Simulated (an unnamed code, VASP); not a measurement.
**AlCo in two plane-wave programs**

One calculation is typed for both programs; each brings its own data sets. How far apart do they land? The cell is taken from a series of runs on this material, whose earlier steps may have relaxed, scaled, displaced or heated it; both programs get it as it stands.

Method: plane waves, with VASP 6.6.1 beside it; PBEsol, in the unnamed code.

### 1. The starting structure

Symmetry: Cmmm, No. 65, orthorhombic system. The conventional cell has a = 3.990 Å, b = 4.031 Å, c = 2.811 Å, α = 90.00°, β = 90.00°, γ = 90.00°. Nearest to Al lie 8 Co at 2.44 to 2.46 Å. Nearest to Co lie 8 Al at 2.44 to 2.46 Å. Farther neighbours are not listed.

### 2. The unnamed code: zone-centre phonons, PBEsol

The unnamed code runs on its PAW soft_1 files.

Second derivatives magnify differences that forces hide, and they need a tight electronic threshold.

File input.yaml:

```yaml
crystal:
  lattice:
    - [2.8357657042, 0.0146653125, 0.0]
    - [0.0146653125, 2.8357657042, 0.0]
    - [0.0, 0.0, 2.811028771]
  atoms:
    - { symbol: Al, position: [0.0, 0.0, 0.0] }
    - { symbol: Co, position: [0.5, 0.5, 0.5] }
kpoints:
  mp_grid: { grid: [16, 16, 16] }
hamiltonian:
  xc: pbesol
  pseudopotentials: { kind: paw, paw: { folder: soft_1 }, xc_functional: pbe }
scf:
  occupations: { method: methfessel_paxton, width: 0.2 }
output:
  eigenvalues: true
phonons:
  method: dfpt
```

The run is started by

```sh
dft run input.yaml --threads 4 --pin off --max-ram 10240MiB --backend cpu --events-out ev --progress --plain --runs-dir out
```

Numbers of over 12 decimals in the logs are rounded to 6 here.

Output:

```text
zone centre: on kpoints.mp_grid the ground state, and the responses unless they are solved on pairs of k-points, stand on 1170 of the mesh's 4096 k-points, reduced under 4 symmetry operations, with k and −k counted as one. Each operation leaves every solved displacement unchanged or reverses it
Engine: dft, aarch64-unknown-linux-gnu
Pseudopotentials: kind: paw
Pseudopotential: Al, paw, valence charge 3, recommended cutoff 420 eV (normal), soft_1/Al.paw
Pseudopotential: Co, paw, valence charge 17, recommended cutoff 420 eV (normal), soft_1/Co.paw
Functional definition: PBEsol
  exchange = pbesol_x
  correlation = pbesol_c
Crystal: 2 atoms, lattice volume = 22.604 Å³
Basis set: ecut = 420 eV, 461 PW (Γ), exchange–correlation on 40×40×40 points (8 copies of the dense FFT grid, shifted against one another)
Bands: 14, of which v1, the nominal top of the filled ones, is band 10 counted from 1 (9 counted from 0)
Symmetry: 8 space group operations
k-points: 1170 of 4096 (irreducible under 4 space group operations)
Non-local potential: Al, projectors of the file, l = 0: 2, l = 1: 2, l = 2: 1
Non-local potential: Co, projectors of the file, l = 0: 3, l = 1: 2, l = 2: 3, l = 3: 1
PAW form: soft (Blöchl's): semilocal exchange-correlation on the pseudo side does not see the compensation charge
PAW frozen core: Al, regenerated for the run's functional, and the local potential with it (the file was generated under x = pbe(κ = 0.804, μ = 0.219515), c = pbe(β = 0.066725))
PAW frozen core: Co, regenerated for the run's functional, and the local potential with it (the file was generated under x = pbe(κ = 0.804, μ = 0.219515), c = pbe(β = 0.066725))
PAW one-centre angular grid: Al, 110 points (default); XC on 64 Gauss nodes
PAW one-centre angular grid: Co, 590 points (default); XC on 64 Gauss nodes
Initial density: superposition of atomic densities (chi_scale 0.1, normalization cell, long waves kept (reshape's long-wave potential 0.00 eV rms))
Initial wavefunctions: pseudopotential atomic-orbital guess
Functional: x = pbesol(κ = 0.804, μ = 0.123457), c = pbesol(β = 0.046)
SCF iter   1: F=—  HF=-5618.992895 eV  |F-HF|=—  |Δ(HF+E_count)|=         —  Δρ=7.10e-2  dr2=9.78e-1  ethr=3.10e-3  ⟨swp⟩=4.0  Hψ=74219  notcnv=0
preconditioner: auto → none  [metal: Δε(μ)=0.011 eV  Ē_g=8.658 eV  σ=0.200 eV  W_gap=0.05  n_scr=6 (ndim 8)  ℏωp=27.1 eV  f_vac=0.000  D(μ)=0.93/eV (n_scr^D=6)  sad-step TF]
SCF iter   2: F=—  HF=-5618.980126 eV  |F-HF|=—  |Δ(HF+E_count)|=   1.28e-2  S|Δr|=    0.00e0  Δρ=7.68e-2  dr2=1.17e0  ethr=3.10e-3  ⟨swp⟩=1.0  Hψ=25742  notcnv=0
SCF iter   3: F=—  HF=-5618.783123 eV  |F-HF|=—  |Δ(HF+E_count)|=   1.97e-1  S|Δr|=    0.00e0  Δρ=1.31e-2  dr2=3.28e-2  ethr=3.10e-3  ⟨swp⟩=2.2  Hψ=22822  notcnv=0
SCF iter   4: F=—  HF=-5618.776223 eV  |F-HF|=—  |Δ(HF+E_count)|=   6.90e-3  S|Δr|=    0.00e0  Δρ=3.77e-3  dr2=2.28e-3  ethr=1.64e-4  ⟨swp⟩=1.1  Hψ=25113  notcnv=0  defer=19
SCF iter   5: F=—  HF=-5618.775753 eV  |F-HF|=—  |Δ(HF+E_count)|=   4.70e-4  S|Δr|=    0.00e0  Δρ=3.25e-4  dr2=1.61e-5  ethr=1.14e-5  ⟨swp⟩=1.9  Hψ=21555  notcnv=0  defer=19
SCF iter   6: F=—  HF=-5618.775745 eV  |F-HF|=—  |Δ(HF+E_count)|=   7.72e-6  S|Δr|=    0.00e0  Δρ=3.43e-5  dr2=1.66e-7  ethr=8.06e-8  ⟨swp⟩=2.6  Hψ=28443  notcnv=0  defer=19
SCF iter   7: F=—  HF=-5618.775738 eV  |F-HF|=—  |Δ(HF+E_count)|=   6.90e-6  S|Δr|=    0.00e0  Δρ=6.26e-6  dr2=2.93e-9  ethr=8.29e-10  ⟨swp⟩=2.2  Hψ=26822  notcnv=0  defer=19
SCF iter   8: F=—  HF=-5618.775738 eV  |F-HF|=—  |Δ(HF+E_count)|=   2.33e-9  S|Δr|=    0.00e0  Δρ=4.42e-7  dr2=4.48e-11  ethr=1.47e-11  ⟨swp⟩=2.2  Hψ=27833  notcnv=0  defer=19
SCF iter   9: F=-5618.775738 eV  HF=-5618.775738 eV  |F-HF|=9.09e-13  |Δ(HF+E_count)|=  1.73e-11  S|Δr|=    0.00e0  Δρ=2.00e-8  dr2=2.82e-14  ethr=1.00e-12  ⟨swp⟩=5.0  Hψ=61415  notcnv=0
SCF 1 converged in 9 iterations: F = -5618.775738 eV  dr2 = 2.82e-14
  greatest PAW one-centre occupation: 1.001 electrons in one spin orbital (limit 2), on the Co atom at site 1 (counted from 0), in its partial waves of l = 1
DFPT response loops at Γ: preconditioner auto → Kerker (q_TF=auto, 2.673 Å⁻¹) (partly filled bands, converged f_vac=0.000); β = 1.00, the filter's whole step (`scf.mixing.beta` (0.50) is not read by the response loops under this deck's `scf.mixing.preconditioner`; to damp them name `kerker` or `kerker_dos`, under which they read `scf.mixing.beta`, and type it under 1.00, their step now; both keys bind the ground state too); Broyden in place of MSR1
SCF converged after 9 iterations
Stability not checked: this state was not tested for a lower state beside it, because cold or Methfessel-Paxton smearing, or corrected tetrahedra, fill the levels in a way that the test cannot read (fill_not_monotonic; see scf.lower_state_search)
Free energy (F): -5618.775738 eV
Harris-Foulkes:  -5618.775738 eV  (|F-HF|=9.09e-13)
Internal energy: -5618.777355 eV  (E = F + TS)
E sigma→0 (E₀):  -5618.776142 eV
Entropy (-TS):   0.001617 eV (0.809 meV/atom)
Fermi energy:    14.760710 eV
Step filling:    the computed levels leave a gap of 0.0000 eV = 0.0 smearing widths at the electron count; against every level under it full and every level over it empty, smearing changes F+E_penalty+E_count by +0.666 meV and its σ→0 estimate by +0.262 meV
--- Per-component energies (eV) ---
  E_band       = -278.170041
  E_kinetic    = 322.969051
  E_local      = -3463.568182  (includes V_loc(G=0)·N_el)
  E_nonlocal   = 450.130537
  E_hartree    = 1564.955530
  E_xc         = -131.658666
  E_vxc        = -151.118235  (∫ρ·V_xc dr)
  E_paw        = -2000.561390  (= ΣΔE_a)
  E_vpaw       = -566.494252  (= ΣTr[D̂ρ^β])
  E_aug_tail   = -0.000015  (compensation charges beyond the density's cutoff)
  E_ewald      = -2361.251779
  E_core_change = 0.207559  (= ΣΔE_core)
  E_smearing   = 0.001617  (= −TS)
  E_closure    = 0.000000  (closes the sum)
  Σ components = -5618.775738   (vs F -5618.775738, Δ=0.00e0)
--- Band table (eV; the first three rows and the last of 1170) ---
  k-point 0: bands = [... 6 lower, 11.6535, 13.8867, 13.9068, 13.9376, 20.6733, 20.7330, 21.0277, 23.5411]
  k-point 1: bands = [... 6 lower, 11.6611, 13.8624, 13.8914, 13.8942, 20.2392, 20.7817, 20.8398, 23.5299]
  k-point 2: bands = [... 6 lower, 11.7245, 13.7408, 13.7749, 13.9048, 18.8670, 21.0953, 21.1495, 23.4966]
  k-point 1169: bands = [... 6 lower, 10.7187, 14.5191, 14.5525, 16.9988, 17.1024, 17.1532, 19.1083, 20.1869]
--- Phonons (Γ-DFPT): 4 representative perturbations + reference, on 1170 of 4096 k-points (Σ response iterations 12) ---
  k mesh reduced under 4 symmetry operations, with k and −k counted as one. Each operation leaves every solved displacement unchanged or reverses it
  ASR residual: 1.484e-5 → 0.000e0 eV/Å²; symmetrization residual: 2.332e-6 eV/Å²
  ASR residual per site (eV/Å²): 9.46e-6 1.48e-5
  Γ frequencies (cm⁻¹): 0.00 0.00 0.00 328.94 336.40 344.15
  non-analytic LO–TO correction: not included (Born effective charges unavailable; polar crystals: no LO–TO splitting at Γ)
```

The job ended after 37 s (4 threads of Arm Neoverse V1, shared host; peak memory 1.3 GiB).

The column dr2 measures how far the density is from self-consistency, as an energy; F and HF (Harris–Foulkes) agree once it is small.

[end of part 1 of 2]

[Lines on the potential files, build, host, timing and source positions are cut from VASP's logs without a mark.]

[Logs are printed without paths, hosts, clocks, repeated set-up lines and the standing remarks that a program may print on its own settings, such as how far it seeks lower states.]

[Hosts, paths, dates, database ids (printed as entryN), source tags and the programs' standing remarks are cut or masked in the printed files.]

[VASP runs that did not converge can be left out without a line of their own.]
